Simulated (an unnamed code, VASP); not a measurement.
# Cross-check of AlN between VASP and the unnamed code

Aim: how closely do two programs agree when they are given the same cell, functional and k mesh? The cell is taken from a series of runs on this material, whose earlier steps may have relaxed, scaled, displaced or heated it; both programs get it as it stands.

Main program and level: unnamed code; plane waves, with VASP 6.6.1 beside it; LDA.

**1. The structure**

The structure is cubic, space group Fm-3m (No. 225). The conventional cell has a = 4.004 Å, b = 4.004 Å, c = 4.004 Å, α = 90.00°, β = 90.00°, γ = 90.00°. Nearest to Al lie 6 N at 2.00 Å. N has 6 Al at 2.00 Å nearest. Farther neighbours and most contacts between anions are not listed.

Coordinates:

```cif
data_structure
_symmetry_space_group_name_H-M 'P 1'
_symmetry_Int_Tables_number 1
_cell_length_a 2.8311
_cell_length_b 2.8311
_cell_length_c 2.8311
_cell_angle_alpha 60.000
_cell_angle_beta 60.000
_cell_angle_gamma 60.000
_cell_volume 16.04
loop_
_atom_site_label
_atom_site_type_symbol
_atom_site_fract_x
_atom_site_fract_y
_atom_site_fract_z
_atom_site_occupancy
Al1 Al 0.50000 0.50000 0.50000 1
N2 N 0.00000 0.00000 0.00000 1
```

**2. VASP: relaxation of cell and atoms, LDA**

The relaxed volume is the usual yardstick between codes: in a stiff, nearly cubic crystal its relative difference is about their pressure difference at one cell divided by the bulk modulus.

Lines of VASP's logs that name or quote its potential files are left out.

Contents of INCAR:

```
SYSTEM = AlN
PREC = Accurate
ENCUT = 600
EDIFF = 1E-07
NELM = 120
ISMEAR = 0
SIGMA = 0.02
LREAL = .FALSE.
ALGO = Normal
GGA = CA
NBANDS = 10
LORBIT = 11
LWAVE = .FALSE.
LCHARG = .FALSE.
ISIF = 3
IBRION = 2
NSW = 80
EDIFFG = -0.005
LASPH = .TRUE.
GGA_COMPAT = .FALSE.
NELMIN = 4
EFERMI = MIDGAP
```

Contents of POSCAR:

```
AlN
1.0
    0.0000000000      2.0018560000      2.0018560000
    2.0018560000      0.0000000000      2.0018560000
    2.0018560000      2.0018560000      0.0000000000
Al N
1 1
Direct
    0.5000000000      0.5000000000      0.5000000000
    0.0000000000      0.0000000000      0.0000000000
```

Contents of KPOINTS:

```
Automatic mesh
0
Gamma
10 10 10
0 0 0
```

Potentials, in the order of the species: Al and N (LDA family, release 64).

On the command line:

```bash
$ mpirun -np 1 vasp_std
```

Output:

```text
[banner, memory and clock lines left out]
running    1 mpi-ranks, on    1 nodes
 distrk:  each k-point on    1 cores,    1 groups
 distr:  one band on    1 cores,    1 groups

 POSCAR found type information on POSCAR AlN
 POSCAR found :  2 types and       2 ions
 LDA part: xc-table for (Slater(with rela. corr.)+CA(PZ))
 , standard interpolation
 POSCAR, INCAR and KPOINTS ok, starting setup
 FFT: planning ... GRIDC
 FFT: planning ... GRID_SOFT
 FFT: planning ... GRID
 WAVECAR not read
 entering main loop
       N       E                     dE             d eps       ncg     rms          rms(c)
DAV:   1     0.598964223704E+01    0.59896E+01   -0.45436E+03   940   0.830E+02
DAV:   2    -0.176500488387E+02   -0.23640E+02   -0.22701E+02  1188   0.124E+02
DAV:   3    -0.181368676618E+02   -0.48682E+00   -0.48605E+00  1150   0.161E+01
DAV:   4    -0.181380289313E+02   -0.11613E-02   -0.11612E-02  1058   0.935E-01
DAV:   5    -0.181380346532E+02   -0.57219E-05   -0.57219E-05  1072   0.663E-02    0.779E+00
DAV:   6    -0.162893459170E+02    0.18487E+01   -0.83736E+00   978   0.164E+01    0.281E+00
DAV:   7    -0.162497240551E+02    0.39622E-01   -0.12879E-01  1076   0.282E+00    0.172E+00
DAV:   8    -0.162305584384E+02    0.19166E-01   -0.12806E-02   962   0.113E+00    0.237E-01
DAV:   9    -0.162304831839E+02    0.75254E-04   -0.43712E-04  1082   0.129E-01    0.145E-01
DAV:  10    -0.162304842631E+02   -0.10792E-05   -0.14143E-05  1028   0.316E-02    0.214E-02
DAV:  11    -0.162304840296E+02    0.23351E-06   -0.30075E-07  1124   0.491E-03    0.456E-03
DAV:  12    -0.162304840237E+02    0.59792E-08   -0.21044E-08   548   0.105E-03
   1 F= -.16230484E+02 E0= -.16230484E+02  d E =-.162305E+02
 curvature:   0.00 expect dE= 0.000E+00 dE for cont linesearch  0.000E+00
 trial: gam= 0.00000 g(F)=  0.736E-60 g(S)=  0.310E-02 ort = 0.000E+00 (trialstep = 0.100E+01)
 search vector abs. value=  0.310E-02
 bond charge predicted
       N       E                     dE             d eps       ncg     rms          rms(c)
DAV:   1    -0.162349378218E+02   -0.44538E-02   -0.11788E-01   958   0.292E+00    0.473E-01
DAV:   2    -0.162305853279E+02    0.43525E-02   -0.20189E-02   982   0.866E-01    0.109E-01
DAV:   3    -0.162304920530E+02    0.93275E-04   -0.41543E-04  1016   0.177E-01    0.397E-02
DAV:   4    -0.162304516229E+02    0.40430E-04   -0.17044E-05   976   0.281E-02    0.166E-02
DAV:   5    -0.162304472230E+02    0.43999E-05   -0.32282E-06   984   0.120E-02    0.816E-03
DAV:   6    -0.162304471998E+02    0.23209E-07   -0.19784E-08   528   0.118E-03
   2 F= -.16230447E+02 E0= -.16230447E+02  d E =0.368238E-04
 trial-energy change:    0.000037  1 .order    0.000028   -0.003097    0.003153
 step:   0.4934(harm=  0.4955)  dis= 0.00000  next Energy=   -16.231247 (dE=-0.763E-03)
 bond charge predicted
       N       E                     dE             d eps       ncg     rms          rms(c)
DAV:   1    -0.162323935164E+02   -0.19463E-02   -0.30325E-02   962   0.149E+00    0.239E-01
DAV:   2    -0.162312797490E+02    0.11138E-02   -0.50842E-03   982   0.436E-01    0.561E-02
DAV:   3    -0.162312552399E+02    0.24509E-04   -0.11051E-04  1010   0.907E-02    0.204E-02
DAV:   4    -0.162312450393E+02    0.10201E-04   -0.43845E-06   972   0.143E-02    0.869E-03
DAV:   5    -0.162312439181E+02    0.11212E-05   -0.84221E-07   966   0.615E-03    0.417E-03
DAV:   6    -0.162312439138E+02    0.43244E-08   -0.50712E-09   486   0.599E-04
   3 F= -.16231244E+02 E0= -.16231244E+02  d E =-.759890E-03
 curvature:  -0.25 expect dE=-0.515E-09 dE for cont linesearch -0.515E-09
 trial: gam= 0.00000 g(F)=  0.983E-61 g(S)=  0.208E-08 ort =-0.254E-05 (trialstep = 0.899E+00)
 search vector abs. value=  0.218E-08
 reached required accuracy - stopping structural energy minimisation
```

OUTCAR, selected parts (step 2):

```text
ion  position               nearest neighbor table
   1  0.500  0.500  0.500-   2 2.00   2 2.00   2 2.00   2 2.00   2 2.00   2 2.00
   2  0.000  0.000  0.000-   1 2.00   1 2.00   1 2.00   1 2.00   1 2.00   1 2.00

  LATTYP: Found a face centered cubic cell.
 ALAT       =     4.0037120000

 Subroutine GETGRP returns: Found 48 space group operations
 (whereof 48 operations were pure point group operations)

The static configuration has the point symmetry O_h .

 Found     47 irreducible k-points:

   k-points           NKPTS =     47   k-points in BZ     NKDIM =     47   number of bands    NBANDS=     10

   dimension x,y,z NGX =    24 NGY =   24 NGZ =   24
   dimension x,y,z NGXF=    48 NGYF=   48 NGZF=   48

   ENCUT  =  600.0 eV  44.10 Ry    6.64 a.u.   5.65  5.65  5.65*2*pi/ulx,y,z

   NELECT =       8.0000    total number of electrons

 k-points in reciprocal lattice and weights: Automatic mesh
   0.00000000  0.00000000  0.00000000       0.001
   0.10000000  0.00000000  0.00000000       0.008
   0.20000000  0.00000000  0.00000000       0.008
   0.30000000  0.00000000  0.00000000       0.008
   0.40000000  0.00000000  0.00000000       0.008
   0.50000000  0.00000000  0.00000000       0.004
   0.10000000  0.10000000  0.00000000       0.006
   0.20000000  0.10000000  0.00000000       0.024
   0.30000000  0.10000000  0.00000000       0.024
[...]
-0.30000000  0.40000000  0.20000000       0.024
  -0.30000000  0.50000000  0.20000000       0.012

 average (electrostatic) potential at core
       1 -67.0992       2 -56.5981

 E-fermi :  12.3385

 k-point     1 :       0.0000    0.0000    0.0000
  band No.  band energies     occupation
      1      -7.6108      2.00000
      2      10.0010      2.00000
      3      10.0010      2.00000
      4      10.0010      2.00000
      5      16.0963      0.00000
      6      22.0924      0.00000
      7      22.0924      0.00000
      8      22.0924      0.00000
      9      27.3768      0.00000
    ...

 k-point     2 :       0.1000    0.0000    0.0000
  band No.  band energies     occupation
      1      -7.3991      2.00000
      2       8.9941      2.00000
      3       9.8730      2.00000
      4       9.8730      2.00000
      5      16.6812      0.00000
      6      21.2104      0.00000
      7      22.4013      0.00000
      8      22.4013      0.00000
      9      26.2183      0.00000
    ...

 k-point     3 :       0.2000    0.0000    0.0000
  band No.  band energies     occupation
      1      -6.7817      2.00000
      2       6.8313      2.00000
      3       9.5631      2.00000
      4       9.5631      2.00000
      5      17.2098      0.00000
      6      20.8050      0.00000
      7      22.6101      0.00000
      8      22.6101      0.00000
      9      25.6162      0.00000
    ...

  Total       -0.0001694     -0.0001694     -0.0001694      0.0000000      0.0000000     -0.0000000
  in kB       -0.0167947     -0.0167947     -0.0167947      0.0000000      0.0000000     -0.0000000
  external PRESSURE =      -0.0167947 kB  Pullay stress =       0.0000000 kB

  energy-cutoff  :      600.00
  volume of cell :       16.16
      direct lattice vectors                 reciprocal lattice vectors
     0.000000000  2.006784944  2.006784944    -0.249154749  0.249154749  0.249154749
     2.006784944  0.000000000  2.006784944     0.249154749 -0.249154749  0.249154749
     2.006784944  2.006784944  0.000000000     0.249154749  0.249154749 -0.249154749

 POSITION                                       TOTAL-FORCE (eV/Angst)
 -----------------------------------------------------------------------------------
      2.00678      2.00678      2.00678        -0.000000     -0.000000     -0.000000
      0.00000      0.00000      0.00000         0.000000      0.000000      0.000000
 -----------------------------------------------------------------------------------
    total drift:                                0.000000     -0.000000     -0.000000

  FREE ENERGIE OF THE ION-ELECTRON SYSTEM (eV)
  ---------------------------------------------------
  free  energy   TOTEN  =       -16.2312439138 eV

  energy  without entropy=      -16.2312439138  energy(sigma->0) =      -16.23124391

 reached required accuracy - stopping structural energy minimisation

 total charge
# of ion       s       p       d       tot
------------------------------------------
    1        0.327   0.428   0.000   0.754
    2        1.204   2.643   0.000   3.847
--------------------------------------------------
tot          1.530   3.071   0.000   4.601

[... 3 further parts left out ...]
```

CONTCAR:

```
AlN
   1.00000000000000
     0.0000000000000000    2.0067849440764194    2.0067849440764194
     2.0067849440764194    0.0000000000000000    2.0067849440764194
     2.0067849440764194    2.0067849440764194    0.0000000000000000
  Al              N
     1     1
Direct
     0.5000000000000000    0.5000000000000000    0.5000000000000000
     0.0000000000000000    0.0000000000000000    0.0000000000000000
```

**3. The unnamed code: relaxation of cell and atoms, LDA**

Unnamed-code runs on norm-conserving files, of PseudoDojo where its log says so.

The same cell, functional (in two slightly different forms), mesh and smearing now go to the unnamed code, which takes its cutoff from its data sets.

Contents of input.yaml:

```yaml
crystal:
  lattice:
    - [0.0, 2.0018562006, 2.0018562006]
    - [2.0018562006, 0.0, 2.0018562006]
    - [2.0018562006, 2.0018562006, 0.0]
  atoms:
    - { symbol: Al, position: [0.5, 0.5, 0.5] }
    - { symbol: "N", position: [0.0, 0.0, 0.0] }
kpoints:
  mp_grid: { grid: [10, 10, 10] }
hamiltonian:
  xc: lda
  pseudopotentials: { kind: nc }
scf:
  occupations: { method: gaussian, width: 0.02 }
output:
  forces: true
  stress: true
  eigenvalues: true
relax:
  adjacent_minimum: "off"
  f_tol: 0.005
  max_steps: 80
  cell: { stress_tol: 0.05 }
```

On the command line:

```bash
$ dft run input.yaml --threads 4 --pin off --max-ram 9216MiB --backend cpu --events-out ev --progress --plain --runs-dir out
```

Output:

```text
Engine: dft, aarch64-unknown-linux-gnu
Pseudopotentials: kind: nc
Pseudopotential: Al, nc, valence charge 3, recommended cutoff 598.650497 eV (normal), Al.nc.paw (PseudoDojo's, or run here from an input of PseudoDojo's: the run reads no file of this project's for it)
Pseudopotential: N, nc, valence charge 5, recommended cutoff 1142.878222 eV (normal), N.nc.paw (PseudoDojo's, or run here from an input of PseudoDojo's: the run reads no file of this project's for it)
Functional definition: SPW92
  exchange = slater_x
  correlation = pw_c
Crystal: 2 atoms, lattice volume = 16.045 Å³
Basis set: ecut = 1142.878222 eV, 1411 PW (Γ)
Bands: 8, of which v1, the nominal top of the filled ones, is band 4 counted from 1 (3 counted from 0)
Symmetry: 48 space group operations
Space group: Fm-3m (ITA 225), of the structure as read, at distance tolerance 2.5e-5 Å
k-points: 47 of 1000
Non-local potential: Al, projectors of the file, l = 0: 2, l = 1: 2, l = 2: 2
Non-local potential: N, projectors of the file, l = 0: 2, l = 1: 2
Initial density: superposition of atomic densities (chi_scale 0.1, normalization cell, long waves kept (reshape's long-wave potential 0.00 eV rms))
Initial wavefunctions: pseudopotential atomic-orbital guess
Functional: x = slater, c = lda
SCF iter   1: F=—  HF=-350.450785 eV  |F-HF|=—  |Δ(HF+E_count)|=         —  Δρ=1.44e-1  dr2=3.55e0  ethr=3.10e-3  ⟨swp⟩=5.4  Hψ=3289  notcnv=0
preconditioner: auto → none  [insulator: Δε(μ)=6.841 eV  Ē_g=17.962 eV  σ=0.020 eV  W_gap=1.00  n_scr=0 (ndim 8)  ℏωp=26.2 eV  f_vac=0.000  D(μ)=0.00/eV (n_scr^D=0)  ε∞_Penn≈3.1]
SCF iter   2: F=—  HF=-349.398235 eV  |F-HF|=—  |Δ(HF+E_count)|=    1.05e0  Δρ=6.16e-2  dr2=3.14e-1  ethr=3.10e-3  ⟨swp⟩=3.0  Hψ=1314  notcnv=0
SCF iter   3: F=—  HF=-349.307838 eV  |F-HF|=—  |Δ(HF+E_count)|=   9.04e-2  Δρ=1.91e-2  dr2=2.68e-2  ethr=3.10e-3  ⟨swp⟩=2.4  Hψ=785  notcnv=0
SCF iter   4: F=—  HF=-349.300927 eV  |F-HF|=—  |Δ(HF+E_count)|=   6.91e-3  Δρ=6.98e-4  dr2=1.96e-5  ethr=3.35e-4  ⟨swp⟩=2.1  Hψ=572  notcnv=0
SCF iter   5: F=—  HF=-349.300942 eV  |F-HF|=—  |Δ(HF+E_count)|=   1.53e-5  Δρ=1.38e-4  dr2=1.26e-6  ethr=2.45e-7  ⟨swp⟩=2.0  Hψ=560  notcnv=0
SCF iter   6: F=-349.300942 eV  HF=-349.300942 eV  |F-HF|=1.22e-9  |Δ(HF+E_count)|=   2.22e-8  Δρ=1.24e-5  dr2=8.42e-9  ethr=1.25e-9  ⟨swp⟩=6.6  Hψ=2181  notcnv=0
SCF 1 converged in 6 iterations: F = -349.300942 eV  dr2 = 8.42e-9
relax step   1: F+E_penalty+E_count = -349.30094189 eV  Δ(F+E_penalty+E_count) = +0.000e0 eV  max|allowed force component| = 4.602e-31 eV/Å  Δτ_max = 0.0000 Å  P = -0.005 GPa  Ω = 16.045 Å³  (6 SCF iters, dr2 threshold 1.00e-7 eV, accepted)
Initial density: handed on by an earlier stage of this run
Initial wavefunctions: pseudopotential atomic-orbital guess (no wavefunctions were taken with the density)
iter 1 solved again at ethr=4.52e-8 eV; its pass at ethr=3.10e-3 eV (dr2=3.62e-6 eV) is discarded
SCF iter   1: F=—  HF=-349.300942 eV  |F-HF|=—  |Δ(HF+E_count)|=         —  Δρ=1.25e-5  dr2=8.73e-9  ethr=4.52e-8  ⟨swp⟩=3.6  Hψ=4639  notcnv=0
preconditioner: auto → none  [insulator: Δε(μ)=4.767 eV  Ē_g=17.023 eV  σ=0.020 eV  W_gap=1.00  n_scr=0 (ndim 8)  ℏωp=26.2 eV  f_vac=0.001  D(μ)=0.00/eV (n_scr^D=0)  ε∞_Penn≈3.4]
SCF iter   2: F=—  HF=-349.300942 eV  |F-HF|=—  |Δ(HF+E_count)|=   1.07e-7  Δρ=5.79e-6  dr2=2.03e-9  ethr=1.09e-10  ⟨swp⟩=2.3  Hψ=563  notcnv=0
SCF iter   3: F=—  HF=-349.300942 eV  |F-HF|=—  |Δ(HF+E_count)|=  6.65e-10  Δρ=2.56e-6  dr2=6.68e-10  ethr=2.53e-11  ⟨swp⟩=2.3  Hψ=537  notcnv=0
SCF iter   4: F=-349.300942 eV  HF=-349.300942 eV  |F-HF|=1.14e-12  |Δ(HF+E_count)|=  1.64e-10  Δρ=1.25e-7  dr2=1.85e-12  ethr=1.00e-12  ⟨swp⟩=4.9  Hψ=1761  notcnv=0
SCF 2 converged in 4 iterations: F = -349.300942 eV  dr2 = 1.85e-12
relax step   2: F+E_penalty+E_count = -349.30094189 eV  Δ(F+E_penalty+E_count) = -3.585e-10 eV  max|allowed force component| = 5.423e-31 eV/Å  Δτ_max = 0.0000 Å  P = -0.005 GPa  Ω = 16.045 Å³  stress off target by 4.87e-3 GPa  SCF on the basis re-selected at this cell (its energy is not comparable with the rows above)  (4 SCF iters)
basis re-selected at this cell: Δ(F+E_penalty+E_count) = -3.585e-10 eV, ΔP = -0.000 GPa vs the last step (what re-selecting the basis moved, of the pressure what is left beyond the Pulay correction that the steps carried, after the strain that the cell walked since its last selection, with what the two solves' SCF thresholds leave and, on support functions, any second-order correction that the steps lacked; it is no  [...]
SCF converged after 4 iterations
Free energy (F): -349.300942 eV
Harris-Foulkes:  -349.300942 eV  (|F-HF|=1.14e-12)
Internal energy: -349.300942 eV  (E = F + TS)
E sigma→0 (E₀):  -349.300942 eV
Fermi energy:    13.705379 eV
--- Per-component energies (eV) ---
  E_band       = 39.145437
  E_kinetic    = 228.926820
  E_local      = -160.096814  (includes V_loc(G=0)·N_el)
  E_nonlocal   = -21.189874
  E_hartree    = 59.911393
  E_xc         = -117.736422
  E_vxc        = -128.317499  (∫ρ·V_xc dr)
  E_ewald      = -339.116044
  E_smearing   = -0.000000  (= −TS)
  E_closure    = -0.000000  (closes the sum)
  Σ components = -349.300942   (vs F -349.300942, Δ=0.00e0)
--- Forces (eV/Å), atoms counted from 1 ---
  atom   1  Al     0.00000000     0.00000000     0.00000000
  atom   2  N     -0.00000000     0.00000000    -0.00000000
  max |Σ_I F_I| component: 2.30e-31 eV/Å
--- Stress (GPa, compression-positive) ---
       -0.004866       0.000000       0.000000
       -0.000000      -0.004866       0.000000
       -0.000000       0.000000      -0.004866
  P = ⅓ Tr σ = -0.0049 GPa (-0.049 kbar)
--- Band table (eV; the first three rows and the last of 47) ---
  k-point 0: bands = ["-6.3395", "11.3217", "11.3217", "11.3217", "17.5275", "23.5209", "23.5209", "23.5209"]
  k-point 1: bands = ["-6.1266", "10.3183", "11.1930", "11.1930", "18.1061", "22.6255", "23.8307", "23.8307"]
  k-point 2: bands = ["-5.5053", "8.1522", "10.8811", "10.8811", "18.6288", "22.2073", "24.0438", "24.0438"]
  k-point 46: bands = ["-1.6602", "4.8351", "6.1373", "7.4023", "19.0743", "20.6544", "23.4205", "24.3822"]
--- Relaxed structure (1 steps of the walk, 1 accepted, 1 SCFs on fresh bases) ---
  F+E_penalty+E_count = -349.30094189 eV   max|allowed force component| = 5.423e-31 eV/Å   (the final SCF, on the basis selected at the relaxed cell)
  cell:  # Å, volume = 16.0446 Å³
    - [0.0, 2.0018562006, 2.0018562006]
    - [2.0018562006, 0.0, 2.0018562006]
    - [2.0018562006, 2.0018562006, 0.0]
  atoms:
    - { symbol: Al, position: [0.5, 0.5, 0.5] }
    - { symbol: N, position: [0.0, 0.0, 0.0] }
```

The job ended after 1.2 s (4 threads of Arm Neoverse V1, shared host; peak memory 0.29 GiB).

**4. Differences**

Known differences besides the potentials themselves: the two LDA forms differ slightly; the cutoff is 1142.88 eV in the unnamed code and 600 eV in VASP; VASP's log shows a relativistic correction to its local exchange, the unnamed code's none; the unnamed code adds a Pulay correction to the stress that steers its cell, VASP none. Total energies have different zeros and are not compared.

Both answers:

```
                                         quantity  unnamed  VASP  difference
                                      volume (Å³)   16.04  16.16     -0.73 %
edge a after relaxation, in the typed setting (Å)   2.831  2.838     -0.24 %
```

**5. Results**

```json
{
 "difference in volume (relaxation of cell and atoms, LDA)": "-0.73 %"
}
```

**Reading.** The difference in volume is -0.73 % (relaxation of cell and atoms, LDA), within the 1.2 % picked in this series as the mark of a large difference, as far as the stopping tolerances let one tell. Such differences can come from data sets, numerical settings and the points named under the comparisons, not from the functional's error against experiment.

[Lines on the potential files, build, host, timing and source positions are cut from VASP's logs without a mark.]

[Logs are printed without paths, hosts, clocks, repeated set-up lines and the standing remarks that a program may print on its own settings, such as how far it seeks lower states.]

[Hosts, paths, dates, database ids (printed as entryN), source tags and the programs' standing remarks are cut or masked in the printed files.]

[VASP runs that did not converge can be left out without a line of their own.]
